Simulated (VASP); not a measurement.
# Li4HC in VASP: a series of runs

Li4HC is run at these levels: r2SCAN; tasks: single point.

Everything below comes from runs of VASP 6.6.1. Logs are shortened: lines on timing, memory, paths and dates and some standing lists are left out, and cuts for length are marked.

## 1. The cell of the first run

The cell holds a slab with vacuum, 6 atoms: a = 3.093 Å, b = 3.093 Å, c = 27.696 Å, α = 90.00°, β = 90.00°, γ = 120.00°.

## 2. Single point, r2SCAN

Input file POSCAR:

```
Li4HC
1.0
    3.0926129057      0.0000000000      0.0000000000
   -1.5463064529      2.6782813404      0.0000000000
    0.0000000000      0.0000000000     27.6962151022
Li C H
4 1 1
Direct
    0.6666666667      0.3333333333      0.3069011405
    0.3333333333      0.6666666667      0.3983241631
    0.6666666667      0.3333333333      0.4904075189
    0.3333333333      0.6666666667      0.5858941145
    0.3333333333      0.6666666667      0.6547620479
    0.3333333333      0.6666666667      0.6945739738
```

Input file INCAR.step1:

```
SYSTEM = Li4HC
PREC     = Accurate       ! precision mode
ENCUT    = 520            ! plane-wave cutoff, eV
ISMEAR   = 0              ! smearing method
SIGMA    = 0.1            ! smearing width, eV
LREAL    = .FALSE.        ! projectors in reciprocal space
LASPH    = .TRUE.         ! aspherical terms in the spheres
NELM     = 60             ! most SCF steps
LDIPOL   = .TRUE.       
IDIPOL   = 3            
DIPOL    = 0.5 0.5 0.522
NBANDS   = 18             ! bands
GGA      = PE             ! functional
ALGO     = Normal         ! electronic algorithm
EDIFF    = 1E-4           ! SCF threshold, eV
LWAVE    = .TRUE.         ! write WAVECAR
LCHARG   = .FALSE.        ! write CHGCAR
```

Input file INCAR.step2:

```
SYSTEM = Li4HC
PREC     = Accurate       ! precision mode
ENCUT    = 520            ! plane-wave cutoff, eV
EDIFF    = 1E-6           ! SCF threshold, eV
ISMEAR   = 0              ! smearing method
SIGMA    = 0.1            ! smearing width, eV
LREAL    = .FALSE.        ! projectors in reciprocal space
LASPH    = .TRUE.         ! aspherical terms in the spheres
NELM     = 60             ! most SCF steps
ALGO     = Normal         ! electronic algorithm
ISIF     = 2              ! what is computed and relaxed
LWAVE    = .FALSE.        ! write WAVECAR
LCHARG   = .FALSE.        ! write CHGCAR
LDIPOL   = .TRUE.       
IDIPOL   = 3            
DIPOL    = 0.5 0.5 0.522
METAGGA  = R2SCAN         ! meta-GGA
LMIXTAU  = .TRUE.       
NBANDS   = 18             ! bands
ISTART   = 1
```

Input file KPOINTS:

```
Automatic mesh
0
G
  9 9 1
  0 0 0
```

Potentials or basis: VASP PAW PBE potentials, release 64 (Li_sv, C, H).

Launch:

```console
cat potpaw_PBE.64/Li_sv/POTCAR potpaw_PBE.64/C/POTCAR potpaw_PBE.64/H/POTCAR > POTCAR
cp INCAR.step1 INCAR
mpirun -np 1 vasp_std > vasp.out
cp INCAR.step2 INCAR
mpirun -np 1 vasp_std > vasp.out
```

OUTCAR:

```text
SYSTEM = Li4HC
   PREC = Accurate
   ENCUT = 520
   EDIFF = 1E-6
   ISMEAR = 0
   LREAL = .FALSE.
   LASPH = .TRUE.
   NELM = 60
   ISIF = 2
   METAGGA = R2SCAN
   ISTART = 1

 ion  position               nearest neighbor table
   1  0.667  0.333  0.307-
   2  0.333  0.667  0.398-
   3  0.667  0.333  0.490-
   4  0.333  0.667  0.586-   5 1.91
   5  0.333  0.667  0.655-   6 1.10   4 1.91
   6  0.333  0.667  0.695-   5 1.10

  LATTYP: Found a hexagonal cell.
 ALAT       =     3.0926129057
 C/A-ratio  =     8.9556035452

  Lattice vectors:

 A1 = (   3.0926129057,   0.0000000000,   0.0000000000)
 A2 = (  -1.5463064529,   2.6782813404,   0.0000000000)
 A3 = (   0.0000000000,   0.0000000000,  27.6962151022)

Analysis of symmetry for initial positions (statically):
=====================================================================
 Subroutine PRICEL returns:
 Original cell was already a primitive cell.

 Routine SETGRP: Setting up the symmetry group for a
 hexagonal supercell.

 Subroutine GETGRP returns: Found  6 space group operations
 (whereof  6 operations were pure point group operations)
 out of a pool of 24 trial point group operations.

The static configuration has the point symmetry C_3v.

Analysis of symmetry for dynamics (positions and initial velocities):
=====================================================================
 Subroutine PRICEL returns:
 Original cell was already a primitive cell.

 Routine SETGRP: Setting up the symmetry group for a
 hexagonal supercell.

 Subroutine GETGRP returns: Found  6 space group operations
 (whereof  6 operations were pure point group operations)
 out of a pool of 24 trial point group operations.

The dynamic configuration has the point symmetry C_3v.

 Subroutine INISYM returns: Found  6 space group operations
 (whereof  6 operations are pure point group operations),
 and found     1 'primitive' translations

----------------------------------------------------------------------------------------

                                     Primitive cell

  volume of cell :     229.4046

  direct lattice vectors                    reciprocal lattice vectors
     3.092612906  0.000000000  0.000000000     0.323351170  0.186686885  0.000000000
    -1.546306453  2.678281340  0.000000000     0.000000000  0.373373770  0.000000000
[... 89 lines left out ...]
   TEBEG  =    0.0;   TEEND  =   0.0 temperature during run
   PSTRESS=    0.0 pullay stress
   NELECT =      17.0000    total number of electrons
   NUPDOWN=      -1.0000    fix difference up-down
   EMIN   =  10.00;   EMAX   =-10.00  energy-range for DOS
   EFERMI =   0.00;   METHOD = LEGACY
   ISMEAR =     0;   SIGMA  =   0.10  broadening in eV -4-tet -1-fermi 0-gaus
   EFERMI_NEDOS =   21; number of points for ismear=-14 and -15
   IALGO  =     38    algorithm
   IMIX   =      4    mixing-type and parameters
     AMIX     =   0.40;   BMIX     =  1.00
     AMIX_MAG =   1.60;   BMIX_MAG =  1.00
  volume/ion in A,a.u.               =      38.23       258.02
  Fermi-wavevector in a.u.,A,eV,Ry     =   0.687634  1.299439  6.433378  0.472840
  Thomas-Fermi vector in A             =   1.768204
   LORBIT       =      0    0 simple, 1 ext, 2 COOP (PROOUT), +10 PAW based schemes
   METAGGA = R2SCAN    functional components
   LHFCALC =     F    Hartree Fock is set to
   AEXX    =    0.0000 exact exchange contribution
   IVDW    =     0    specifies the selected vdW correction
   LEPSILON=     F    determine dielectric tensor
   LRPA    =     F    only Hartree local field effects (RPA)
 non-spin polarized calculation
 Gauss-broadening in eV      SIGMA  =   0.10
  energy-cutoff  :      520.00
  volume of cell :      229.40
 maximum number of plane-waves:      6204
 NGX is ok and might be reduce to    24
   NGX = 11   NGY = 11   NGZ =103

 dipolmoment           0.000000      0.000000     -0.035282 electrons x Angstroem

 number of electron      16.9999957 magnetization

 dipolmoment           0.000000      0.000000      0.039819 electrons x Angstroem

 Free energy of the ion-electron system (eV)
  ---------------------------------------------------
  ext. energy  EPLUGINS =         0.00000000
  ---------------------------------------------------
  free energy    TOTEN  =       -18.56064424 eV

  energy without entropy =      -18.54385606  energy(sigma->0) =      -18.55225015

 E-fermi :  -1.7995     XC(G=0):  -3.8570

 val. band max:       -1.8691681619   @ k =   0.3333   0.1111   0.0000
 cond. band min:      -1.7532835455   @ k =   0.1111   0.0000   0.0000
 fundamental gap:      0.1158846165
 Fermi energy:        -1.7995304909

 k-point     1 :       0.0000    0.0000    0.0000
  band No.  band energies     occupation
      1     -50.3840      2.00000
      2     -50.1554      2.00000
      3     -49.9418      2.00000
      4     -49.3785      2.00000
      5     -14.0290      2.00000
      6      -6.6466      2.00000
[... 229 lines left out ...]
      5     -12.6054      2.00000
      6      -4.9418      2.00000
[... 10 lines left out ...]
     17       4.7593      0.00000
     18       4.8292      0.00000

------------------------ aborting loop because EDIFF is reached ----------------------------------------

 vacuum level on the upper side and lower side of the slab       (xc-potential included)         0.464        -0.381

  FORCE on cell =-STRESS in cart. coord.  units (eV):
  Direction    XX          YY          ZZ          XY          YZ          ZX
  --------------------------------------------------------------------------------------
  -------------------------------------------------------------------------------------
  Total       -2.0411272     -2.0411272     -0.2085173      0.0000000     -0.0000000      0.0000000
  in kB      -14.2553692    -14.2553692     -1.4562987      0.0000000     -0.0000000      0.0000000
  external PRESSURE =      -9.9890124 kB  Pullay stress =       0.0000000 kB

 VOLUME and BASIS-vectors are now :
 -----------------------------------------------------------------------------
  energy-cutoff  :      520.00
  volume of cell :      229.40
      direct lattice vectors                 reciprocal lattice vectors
     3.092612906  0.000000000  0.000000000     0.323351170  0.186686885  0.000000000
    -1.546306453  2.678281340  0.000000000     0.000000000  0.373373770  0.000000000
     0.000000000  0.000000000 27.696215102     0.000000000  0.000000000  0.036106017

 POSITION                                       TOTAL-FORCE (eV/Angst)
 -----------------------------------------------------------------------------------
      1.54631      0.89276      8.50000        -0.000000     -0.000000      0.196437
     -0.00000      1.78552     11.03207        -0.000000      0.000000     -0.181923
      1.54631      0.89276     13.58243         0.000000      0.000000     -0.015567
     -0.00000      1.78552     16.22705        -0.000000      0.000000     -0.061662
     -0.00000      1.78552     18.13443         0.000000      0.000000     -0.014993
     -0.00000      1.78552     19.23707         0.000000      0.000000      0.077708
 -----------------------------------------------------------------------------------
    total drift:                                0.000000      0.000000     -0.101160

  FREE ENERGIE OF THE ION-ELECTRON SYSTEM (eV)
  ---------------------------------------------------
  free  energy   TOTEN  =       -18.5606442395 eV

  energy  without entropy=      -18.5438560566  energy(sigma->0) =      -18.55225015

 vacuum level on the upper side and lower side of the slab         2.302         1.437
```

OSZICAR.step1:

```text
N       E                     dE             d eps       ncg     rms          rms(c)
DAV:   1     0.795573029193E+02    0.79557E+02   -0.72808E+03   432   0.770E+02
DAV:   2     0.548268669737E+01   -0.74075E+02   -0.67640E+02   568   0.200E+02
DAV:   3    -0.910790466368E+01   -0.14591E+02   -0.13949E+02   584   0.585E+01
[... 12 lines left out ...]
DAV:  16    -0.160308201926E+02   -0.62506E-03   -0.86418E-04   514   0.729E-02    0.330E-02
DAV:  17    -0.160312906695E+02   -0.47048E-03   -0.15913E-04   404   0.380E-02    0.508E-02
DAV:  18    -0.160315084631E+02   -0.21779E-03   -0.85752E-04   458   0.417E-02    0.222E-02
DAV:  19    -0.160316202662E+02   -0.11180E-03   -0.10957E-04   422   0.227E-02    0.625E-03
DAV:  20    -0.160316857928E+02   -0.65527E-04   -0.49772E-05   398   0.165E-02
   1 F= -.16031686E+02 E0= -.16022737E+02  d E =-.178982E-01
```

It took 4.5 min on 1 thread of Intel Xeon 6975P-C (Granite Rapids), shared host; peak memory 0.41 GiB.

Results:

```
Free energy   : -18.5606 eV
Largest force : 0.196 eV/Å
```

Forces on the atoms (eV/Å):
```
Li   0.000  0.000  0.196
Li   0.000  0.000 -0.182
Li   0.000  0.000 -0.016
Li   0.000  0.000 -0.062
C    0.000  0.000 -0.015
H    0.000  0.000  0.078
```

Levels at points of the mesh, in eV from the Fermi level:
```csv
k point,band 5,band 6,band 7,band 8,band 9,band 10,band 11,band 12,band 13,band 14
"(0.00, 0.00, 0.00)",-12.23,-4.85,-3.60,-2.80,-1.57,-0.21,2.46,2.46,2.97,3.51
```

Caveat: the cutoff is under 1.25 times the usual one of these potentials, so pressure, stress and relaxed cells hold a basis-set (Pulay) error; the PAW data sets were made with another functional, which shifts forces and pressure a little.

## 3. Single point, r2SCAN

Input file POSCAR:

```
Li4HC
1.0
    3.0926129057      0.0000000000      0.0000000000
   -1.5463064529      2.6782813404      0.0000000000
    0.0000000000      0.0000000000     27.6962151022
Li C H
4 1 1
Direct
    0.6666666667      0.3333333333      0.3069011405
    0.3333333333      0.6666666667      0.3983241631
    0.6666666667      0.3333333333      0.4893091470
    0.3333333333      0.6666666667      0.6009518117
    0.0000000000      0.0000000000      0.6433630205
    0.0000000000      0.0000000000      0.6829932472
```

Input file INCAR.step1:

```
SYSTEM = Li4HC
PREC = Accurate
ENCUT = 520
ISMEAR = 0
SIGMA = 0.1
LREAL = .FALSE.
LASPH = .TRUE.
NELM = 60
LDIPOL = .TRUE.
IDIPOL = 3
DIPOL = 0.5 0.5 0.520
NBANDS = 18
GGA = PE
ALGO = Normal
EDIFF = 1E-4
LWAVE = .TRUE.
LCHARG = .FALSE.
```

Input file INCAR.step2:

```
SYSTEM = Li4HC
PREC = Accurate
ENCUT = 520
EDIFF = 1E-6
ISMEAR = 0
SIGMA = 0.1
LREAL = .FALSE.
LASPH = .TRUE.
NELM = 60
ALGO = Normal
ISIF = 2
LWAVE = .FALSE.
LCHARG = .TRUE.
LDIPOL = .TRUE.
IDIPOL = 3
DIPOL = 0.5 0.5 0.520
METAGGA = R2SCAN
LMIXTAU = .TRUE.
LELF = .TRUE.
LVHAR = .TRUE.
LVACPOTAV = .TRUE.
NBANDS = 18
ISTART = 1
```

KPOINTS is that of step 2.

Potentials or basis: VASP PAW PBE potentials, release 64 (Li_sv, C, H).

Launch:

```console
cat potpaw_PBE.64/Li_sv/POTCAR potpaw_PBE.64/C/POTCAR potpaw_PBE.64/H/POTCAR > POTCAR
cp INCAR.step1 INCAR
mpirun -np 1 vasp_std > vasp.out
cp INCAR.step2 INCAR
mpirun -np 1 vasp_std > vasp.out
```

OUTCAR:

```text
SYSTEM = Li4HC
   PREC = Accurate
   ENCUT = 520
   EDIFF = 1E-6
   ISMEAR = 0
   LREAL = .FALSE.
   LASPH = .TRUE.
   NELM = 60
   ISIF = 2
   METAGGA = R2SCAN
   ISTART = 1

 ion  position               nearest neighbor table
   1  0.667  0.333  0.307-
   2  0.333  0.667  0.398-
   3  0.667  0.333  0.489-
   4  0.333  0.667  0.601-   5 2.14   5 2.14   5 2.14
   5  0.000  0.000  0.643-   6 1.10   4 2.14   4 2.14   4 2.14
   6  0.000  0.000  0.683-   5 1.10

  LATTYP: Found a hexagonal cell.
 ALAT       =     3.0926129057
 C/A-ratio  =     8.9556035452

  Lattice vectors:

 A1 = (   3.0926129057,   0.0000000000,   0.0000000000)
 A2 = (  -1.5463064529,   2.6782813404,   0.0000000000)
 A3 = (   0.0000000000,   0.0000000000,  27.6962151022)

Analysis of symmetry for initial positions (statically):
=====================================================================
 Subroutine PRICEL returns:
 Original cell was already a primitive cell.

 Routine SETGRP: Setting up the symmetry group for a
[... 170 lines left out ...]
 fundamental gap:      0.0895035784
 Fermi energy:        -2.0222600906

 k-point     1 :       0.0000    0.0000    0.0000
  band No.  band energies     occupation
      1     -50.6723      2.00000
      2     -50.4257      2.00000
      3     -50.3600      2.00000
      4     -48.6937      2.00000
      5     -13.9133      2.00000
      6      -6.4806      2.00000
[... 229 lines left out ...]
      5     -12.4192      2.00000
      6      -5.2013      2.00000
[... 10 lines left out ...]
     17       4.6218      0.00000
     18       4.9137      0.00000

------------------------ aborting loop because EDIFF is reached ----------------------------------------

  FORCE on cell =-STRESS in cart. coord.  units (eV):
  Direction    XX          YY          ZZ          XY          YZ          ZX
  --------------------------------------------------------------------------------------
  -------------------------------------------------------------------------------------
  Total       -2.1569592     -2.1569592     -0.1657212      0.0000000      0.0000000      0.0000000
  in kB      -15.0643478    -15.0643478     -1.1574081      0.0000000      0.0000000      0.0000000
  external PRESSURE =     -10.4287013 kB  Pullay stress =       0.0000000 kB

 VOLUME and BASIS-vectors are now :
 -----------------------------------------------------------------------------
  energy-cutoff  :      520.00
  volume of cell :      229.40
      direct lattice vectors                 reciprocal lattice vectors
     3.092612906  0.000000000  0.000000000     0.323351170  0.186686885  0.000000000
    -1.546306453  2.678281340  0.000000000     0.000000000  0.373373770  0.000000000
     0.000000000  0.000000000 27.696215102     0.000000000  0.000000000  0.036106017

 POSITION                                       TOTAL-FORCE (eV/Angst)
 -----------------------------------------------------------------------------------
      1.54631      0.89276      8.50000        -0.000000     -0.000000      0.152568
     -0.00000      1.78552     11.03207         0.000000      0.000000     -0.170718
      1.54631      0.89276     13.55201         0.000000     -0.000000     -0.024605
     -0.00000      1.78552     16.64409         0.000000     -0.000000      0.021589
      0.00000      0.00000     17.81872        -0.000000     -0.000000     -0.042175
      0.00000      0.00000     18.91633         0.000000     -0.000000      0.063342
 -----------------------------------------------------------------------------------
    total drift:                               -0.000000      0.000000      0.012019

  FREE ENERGIE OF THE ION-ELECTRON SYSTEM (eV)
  ---------------------------------------------------
  free  energy   TOTEN  =       -19.3884537128 eV

  energy  without entropy=      -19.3735657455  energy(sigma->0) =      -19.38100973

 vacuum level on the upper side and lower side of the slab         2.616         1.237
```

It took 3.9 min on 1 thread of Intel Xeon 6975P-C (Granite Rapids), shared host; peak memory 0.4 GiB.

What came out:

```yaml
Free_energy: -19.3885 eV
Largest_force: 0.171 eV/Å
```

Forces on the atoms (eV/Å):
```
Li   0.000  0.000  0.153
Li   0.000  0.000 -0.171
Li   0.000  0.000 -0.025
Li   0.000  0.000  0.022
C    0.000  0.000 -0.042
H    0.000  0.000  0.063
```

Levels at points of the mesh, in eV from the Fermi level:
| k point | band 6 | band 7 | band 8 | band 9 | band 10 | band 11 | band 12 | band 13 |
| --- | --- | --- | --- | --- | --- | --- | --- | --- |
| (0.00, 0.00, 0.00) | -4.46 | -3.64 | -2.64 | -1.21 | -0.14 | 2.54 | 2.54 | 3.07 |

Caveat: the cutoff is under 1.25 times the usual one of these potentials, so pressure, stress and relaxed cells hold a basis-set (Pulay) error; the PAW data sets were made with another functional, which shifts forces and pressure a little.
